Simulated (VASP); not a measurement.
# ScIn (P1) in VASP: single point with PBEsol

Aim: the single point of ScIn with PBEsol.

Program: VASP 6.6.1. These are calculated values, not measurements. Logs are shortened: lines on timing, memory, paths and dates and some standing lists are left out, and cuts for length are marked.

## 1. The cell of the first run

The typed cell holds 2 atoms: a = 3.187 Å, b = 3.193 Å, c = 4.386 Å, α = 90.36°, β = 91.49°, γ = 91.48°.

## 2. Single point, PBEsol

INCAR reads:

```
SYSTEM = ScIn
ALGO     = Normal         ! electronic algorithm
EDIFF    = 1E-6           ! SCF threshold, eV
ENCUT    = 520            ! plane-wave cutoff, eV
GGA      = PS             ! functional
ISIF     = 2              ! what is computed and relaxed
ISMEAR   = -1             ! smearing method
LASPH    = .TRUE.         ! aspherical terms in the spheres
LCHARG   = .TRUE.         ! write CHGCAR
LELF     = .TRUE.         ! ELF
LREAL    = .FALSE.        ! projectors in reciprocal space
LVHAR    = .TRUE.       
LWAVE    = .FALSE.        ! write WAVECAR
NBANDS   = 19             ! bands
NELM     = 100            ! most SCF steps
PREC     = Accurate       ! precision mode
SIGMA    = 0.1            ! smearing width, eV
```

KPOINTS reads:

```
k-points
0
G
  6 6 4
  0 0 0
```

POSCAR reads:

```
ScIn
1.0
    3.1865300000     -0.0411600000     -0.0416300000
   -0.0411600000      3.1930300000     -0.0102100000
   -0.0570700000     -0.0140000000      4.3853600000
Sc In
1 1
Direct
    0.9940100000      0.0079100000      0.9998800000
    0.5002000000      0.4918900000      0.5037200000
```

Potentials or basis: VASP PAW PBE potentials, release 64 (Sc_sv, In_d).

The run is started by

```console
$ cat potpaw_PBE.64/Sc_sv/POTCAR potpaw_PBE.64/In_d/POTCAR > POTCAR
$ mpirun -np 1 vasp_std > vasp.out
```

OUTCAR:

```text
SYSTEM = ScIn
   EDIFF = 1E-6
   ENCUT = 520
   GGA = PS
   ISIF = 2
   ISMEAR = -1
   LASPH = .TRUE.
   LREAL = .FALSE.
   NELM = 100
   PREC = Accurate

 ion  position               nearest neighbor table
   1  0.994  0.008  1.000-   2 3.09   2 3.09   2 3.10   2 3.13   2 3.16   2 3.19   2 3.19   2 3.21

   2  0.500  0.492  0.504-   1 3.09   1 3.09   1 3.10   1 3.13   1 3.16   1 3.19   1 3.19   1 3.21

  LATTYP: Found a triclinic cell.
 ALAT       =     3.1870677187
 B/A-ratio  =     1.4337158509
 C/A-ratio  =     3.1433233441
 COS(alpha) =     0.0043044036
 COS(beta)  =     0.6312431405
 COS(gamma) =     0.7154901165

  Lattice vectors:

 A1 = (   3.1865300000,  -0.0411600000,  -0.0416300000)
 A2 = (   3.2276900000,  -3.2341900000,  -0.0314200000)
 A3 = (   6.3478100000,   6.3177400000,  -4.4890400000)

Analysis of symmetry for initial positions (statically):
=====================================================================
 Subroutine PRICEL returns:
 Original cell was already a primitive cell.

 Routine SETGRP: Setting up the symmetry group for a
 triclinic supercell.

 Subroutine GETGRP returns: Found  1 space group operations
 (whereof  1 operations were pure point group operations)
 out of a pool of  2 trial point group operations.

The static configuration has the point symmetry C_1 .

Analysis of symmetry for dynamics (positions and initial velocities):
=====================================================================
 Subroutine PRICEL returns:
 Original cell was already a primitive cell.

 Routine SETGRP: Setting up the symmetry group for a
 triclinic supercell.

 Subroutine GETGRP returns: Found  1 space group operations
 (whereof  1 operations were pure point group operations)
 out of a pool of  2 trial point group operations.

The dynamic configuration has the point symmetry C_1 .

 Subroutine INISYM returns: Found  1 space group operations
 (whereof  1 operations are pure point group operations),
 and found     1 'primitive' translations

----------------------------------------------------------------------------------------

                                     Primitive cell

  volume of cell :      44.6041

  direct lattice vectors                    reciprocal lattice vectors
     3.186530000 -0.041160000 -0.041630000     0.313926972  0.004059805  0.004098329
    -0.041160000  3.193030000 -0.010210000     0.004059808  0.313237850  0.001052826
    -0.057070000 -0.014000000  4.385360000     0.002989545  0.000767820  0.228072807

  length of vectors
     3.187067719  3.193311599  4.385753677     0.313979971  0.313265927  0.228093691

  position of ions in fractional coordinates (direct lattice)
     0.994010000  0.007910000  0.999880000
     0.500200000  0.491890000  0.503720000

  ion indices of the primitive-cell ions
   primitive index   ion index
                 1           1
                 2           2

----------------------------------------------------------------------------------------

 KPOINTS: k-points

Automatic generation of k-mesh.
 Grid dimensions read from file:
 generate k-points for:    6    6    4

 Generating k-lattice:

  Cartesian coordinates                     Fractional coordinates (reciprocal lattice)
     0.052321162  0.000676634  0.000683055     0.166666667  0.000000000  0.000000000
     0.000676635  0.052206308  0.000175471     0.000000000  0.166666667  0.000000000
     0.000747386  0.000191955  0.057018202     0.000000000  0.000000000  0.250000000

  Length of vectors
     0.052329995  0.052210988  0.057023423

  Shift w.r.t. Gamma in fractional coordinates (k-lattice)
     0.000000000  0.000000000  0.000000000

 Subroutine IBZKPT returns following result:
 ===========================================

 Found     76 irreducible k-points:

 Following reciprocal coordinates:
            Coordinates               Weight
  0.000000  0.000000  0.000000      1.000000
  0.166667 -0.000000 -0.000000      2.000000
  0.333333 -0.000000 -0.000000      2.000000
  0.500000 -0.000000 -0.000000      1.000000
 -0.000000  0.166667 -0.000000      2.000000
  0.166667  0.166667 -0.000000      2.000000
[... 16 lines left out ...]
  0.333333 -0.000000  0.250000      2.000000
  0.500000 -0.000000  0.250000      2.000000
 [... further k-points ...]
   k-points           NKPTS =     76   k-points in BZ     NKDIM =     76   number of bands    NBANDS=     19
   number of dos      NEDOS =    301   number of ions     NIONS =      2
   total plane-waves  NPLWV =  20736
   dimension x,y,z NGX =    24 NGY =   24 NGZ =   36
   dimension x,y,z NGXF=    48 NGYF=   48 NGZF=   72
   ions per type =               1   1
   NGX,Y,Z   is equivalent  to a cutoff of  12.52, 12.49, 13.65 a.u.
   NGXF,Y,Z  is equivalent  to a cutoff of  25.04, 24.99, 27.29 a.u.
 SYSTEM =  ScIn
   PREC   = accura    normal or accurate (medium, high low for compatibility)
   ISTART =      0    job   : 0-new  1-cont  2-samecut
   ICHARG =      2    charge: 1-file 2-atom 10-const
   ISPIN  =      1    spin polarized calculation?
   LNONCOLLINEAR =      F non collinear calculations
   LSORBIT =      F    spin-orbit coupling
   LASPH  =      T    aspherical Exc in radial PAW
   ENCUT  =  520.0 eV  38.22 Ry    6.18 a.u.   5.93  5.94  8.15*2*pi/ulx,y,z
   NELM   =    100;   NELMIN=  2; NELMDL= -5     # of ELM steps
   EDIFF  = 0.1E-05   stopping-criterion for ELM
   LREAL  =      F    real-space projection
   EDIFFG = 0.1E-04   stopping-criterion for IOM
   NSW    =      0    number of steps for IOM
   IBRION =     -1    ionic relax: 0-MD 1-quasi-New 2-CG
   NFREE  =      0    steps in history (QN), initial steepest desc. (CG)
   ISIF   =      2    stress and relaxation
   ISYM   =      2    0-nonsym 1-usesym 2-fastsym
   POTIM  = 0.5000    time-step for ionic-motion
   TEBEG  =    0.0;   TEEND  =   0.0 temperature during run
   PSTRESS=    0.0 pullay stress
   NELECT =      24.0000    total number of electrons
   NUPDOWN=      -1.0000    fix difference up-down
   EMIN   =  10.00;   EMAX   =-10.00  energy-range for DOS
   EFERMI =   0.00;   METHOD = LEGACY
   ISMEAR =    -1;   SIGMA  =   0.10  broadening in eV -4-tet -1-fermi 0-gaus
   EFERMI_NEDOS =   21; number of points for ismear=-14 and -15
   IALGO  =     38    algorithm
   IMIX   =      4    mixing-type and parameters
     AMIX     =   0.40;   BMIX     =  1.00
     AMIX_MAG =   1.60;   BMIX_MAG =  1.00
  volume/ion in A,a.u.               =      22.30       150.50
  Fermi-wavevector in a.u.,A,eV,Ry     =   1.331538  2.516242 24.123035  1.772993
  Thomas-Fermi vector in A             =   2.460541
   LORBIT       =      0    0 simple, 1 ext, 2 COOP (PROOUT), +10 PAW based schemes
   GGA     = PS    functional components
   LHFCALC =     F    Hartree Fock is set to
   AEXX    =    0.0000 exact exchange contribution
   IVDW    =     0    specifies the selected vdW correction
   LEPSILON=     F    determine dielectric tensor
   LRPA    =     F    only Hartree local field effects (RPA)
 non-spin polarized calculation
  energy-cutoff  :      520.00
  volume of cell :       44.60
 maximum number of plane-waves:      1218
   NGX = 11   NGY = 11   NGZ = 17

 number of electron      24.0000000 magnetization

 Free energy of the ion-electron system (eV)
  ---------------------------------------------------
  ext. energy  EPLUGINS =         0.00000000
  ---------------------------------------------------
  free energy    TOTEN  =       -10.61286257 eV

  energy without entropy =      -10.54883447  energy(sigma->0) =      -10.58084852

 E-fermi :   6.7326     XC(G=0): -10.7910

 val. band max:        6.7259079179   @ k =  -0.1667   0.0000   0.2500
 cond. band min:       6.7526232223   @ k =  -0.0000   0.5000   0.2500
 fundamental gap:      0.0267153044
 Fermi energy:         6.7326377767

 k-point     1 :       0.0000    0.0000    0.0000
  band No.  band energies     occupation
      1     -42.7881      2.00000
      2     -21.5551      2.00000
      3     -21.3709      2.00000
      4     -21.3653      2.00000
      5      -7.7610      2.00000
      6      -7.5348      2.00000
[... 11 lines left out ...]
     18      12.8671      0.00000
     19      12.9478      0.00000

 k-point     2 :       0.1667   -0.0000   -0.0000
  band No.  band energies     occupation
      1     -42.7812      2.00000
      2     -21.5475      2.00000
      3     -21.4368      2.00000
      4     -21.3639      2.00000
      5      -7.6944      2.00000
      6      -7.4833      2.00000
[... 11 lines left out ...]
     18      12.6771      0.00000
     19      13.6847      0.00000

 k-point     3 :       0.3333   -0.0000   -0.0000
  band No.  band energies     occupation
      1     -42.7673      2.00000
      2     -21.5754      2.00000
      3     -21.5324      2.00000
      4     -21.3521      2.00000
      5      -7.6192      2.00000
      6      -7.4640      2.00000
[... 11 lines left out ...]
     18      12.3987      0.00000
     19      15.4792      0.00000

 k-point     4 :       0.5000   -0.0000   -0.0000
  band No.  band energies     occupation
      1     -42.7604      2.00000
      2     -21.6434      2.00000
      3     -21.5249      2.00000
      4     -21.3462      2.00000
      5      -7.5977      2.00000
      6      -7.5083      2.00000
[... 11 lines left out ...]
     18      12.8184      0.00000
     19      13.8006      0.00000

 k-point     5 :      -0.0000    0.1667   -0.0000
  band No.  band energies     occupation
      1     -42.7814      2.00000
      2     -21.5477      2.00000
      3     -21.4393      2.00000
      4     -21.3604      2.00000
      5      -7.6967      2.00000
      6      -7.4827      2.00000
[... 11 lines left out ...]
     18      12.6796      0.00000
     19      13.7320      0.00000
[... 334 lines left out ...]
      2     -21.5628      2.00000
      3     -21.3709      2.00000
      4     -21.3655      2.00000
      5      -7.7587      2.00000
      6      -7.5157      2.00000
[... 11 lines left out ...]
     18      14.0025      0.00000
     19      14.4871      0.00000

 k-point    22 :       0.1667   -0.0000    0.2500
  band No.  band energies     occupation
      1     -42.7810      2.00000
      2     -21.5547      2.00000
      3     -21.4366      2.00000
      4     -21.3639      2.00000
      5      -7.6922      2.00000
      6      -7.4646      2.00000
[... 11 lines left out ...]
     18      14.5620      0.00000
     19      14.9086      0.00000

 k-point    23 :       0.3333   -0.0000    0.2500
  band No.  band energies     occupation
      1     -42.7671      2.00000
      2     -21.5742      2.00000
      3     -21.5379      2.00000
      4     -21.3519      2.00000
      5      -7.6154      2.00000
      6      -7.4797      2.00000
[... 11 lines left out ...]
     18      13.7799      0.00000
     19      15.7350      0.00000

 k-point    24 :       0.5000   -0.0000    0.2500
  band No.  band energies     occupation
      1     -42.7602      2.00000
      2     -21.6417      2.00000
      3     -21.5291      2.00000
      4     -21.3457      2.00000
      5      -7.5940      2.00000
      6      -7.5305      2.00000
[... 11 lines left out ...]
     18      11.9747      0.00000
     19      16.1141      0.00000

 [... further k-points ...]

------------------------ aborting loop because EDIFF is reached ----------------------------------------

  FORCE on cell =-STRESS in cart. coord.  units (eV):
  Direction    XX          YY          ZZ          XY          YZ          ZX
  --------------------------------------------------------------------------------------
  -------------------------------------------------------------------------------------
  Total       -0.5309176     -0.5898082     -0.6946521      0.3141422      0.1192010      0.4068361
  in kB      -19.0705201    -21.1858659    -24.9518508     11.2839633      4.2816898     14.6135209
  external PRESSURE =     -21.7360789 kB  Pullay stress =       0.0000000 kB

 VOLUME and BASIS-vectors are now :
 -----------------------------------------------------------------------------
  energy-cutoff  :      520.00
  volume of cell :       44.60
      direct lattice vectors                 reciprocal lattice vectors
     3.186530000 -0.041160000 -0.041630000     0.313926972  0.004059805  0.004098329
    -0.041160000  3.193030000 -0.010210000     0.004059808  0.313237850  0.001052826
    -0.057070000 -0.014000000  4.385360000     0.002989545  0.000767820  0.228072807

 POSITION                                       TOTAL-FORCE (eV/Angst)
 -----------------------------------------------------------------------------------
      3.11005     -0.02965      4.34337         0.050315     -0.131014      0.079393
      1.54491      1.54298      2.18315        -0.050315      0.131014     -0.079393
 -----------------------------------------------------------------------------------
    total drift:                                0.000132      0.000118      0.000230

  FREE ENERGIE OF THE ION-ELECTRON SYSTEM (eV)
  ---------------------------------------------------
  free  energy   TOTEN  =       -10.6128625654 eV

  energy  without entropy=      -10.5488344727  energy(sigma->0) =      -10.58084852
```

It took 29 s on 1 thread of Intel Xeon Platinum 8375C at 2.90GHz (Ice Lake), shared host; peak memory 0.2 GiB.

What came out:

* Free energy: -10.6129 eV
* Pressure: -2.2 GPa
* Largest force: 0.161 eV/Å
* Band gap on the k mesh: zero (band 12 reaches 7.11 eV, above the bottom of band 13 at 5.95 eV)

Forces in eV/Å, atoms in the order of the input:
```
Sc   0.050 -0.131  0.079
In  -0.050  0.131 -0.079
```

Stress tensor (GPa, compression positive):
```
-1.91  1.13  1.46
 1.13 -2.12  0.43
 1.46  0.43 -2.50
```

Caveat: the PAW data sets were made with another functional, which shifts forces and pressure a little; spin-orbit coupling is left out, which moves the levels of the heavy elements.
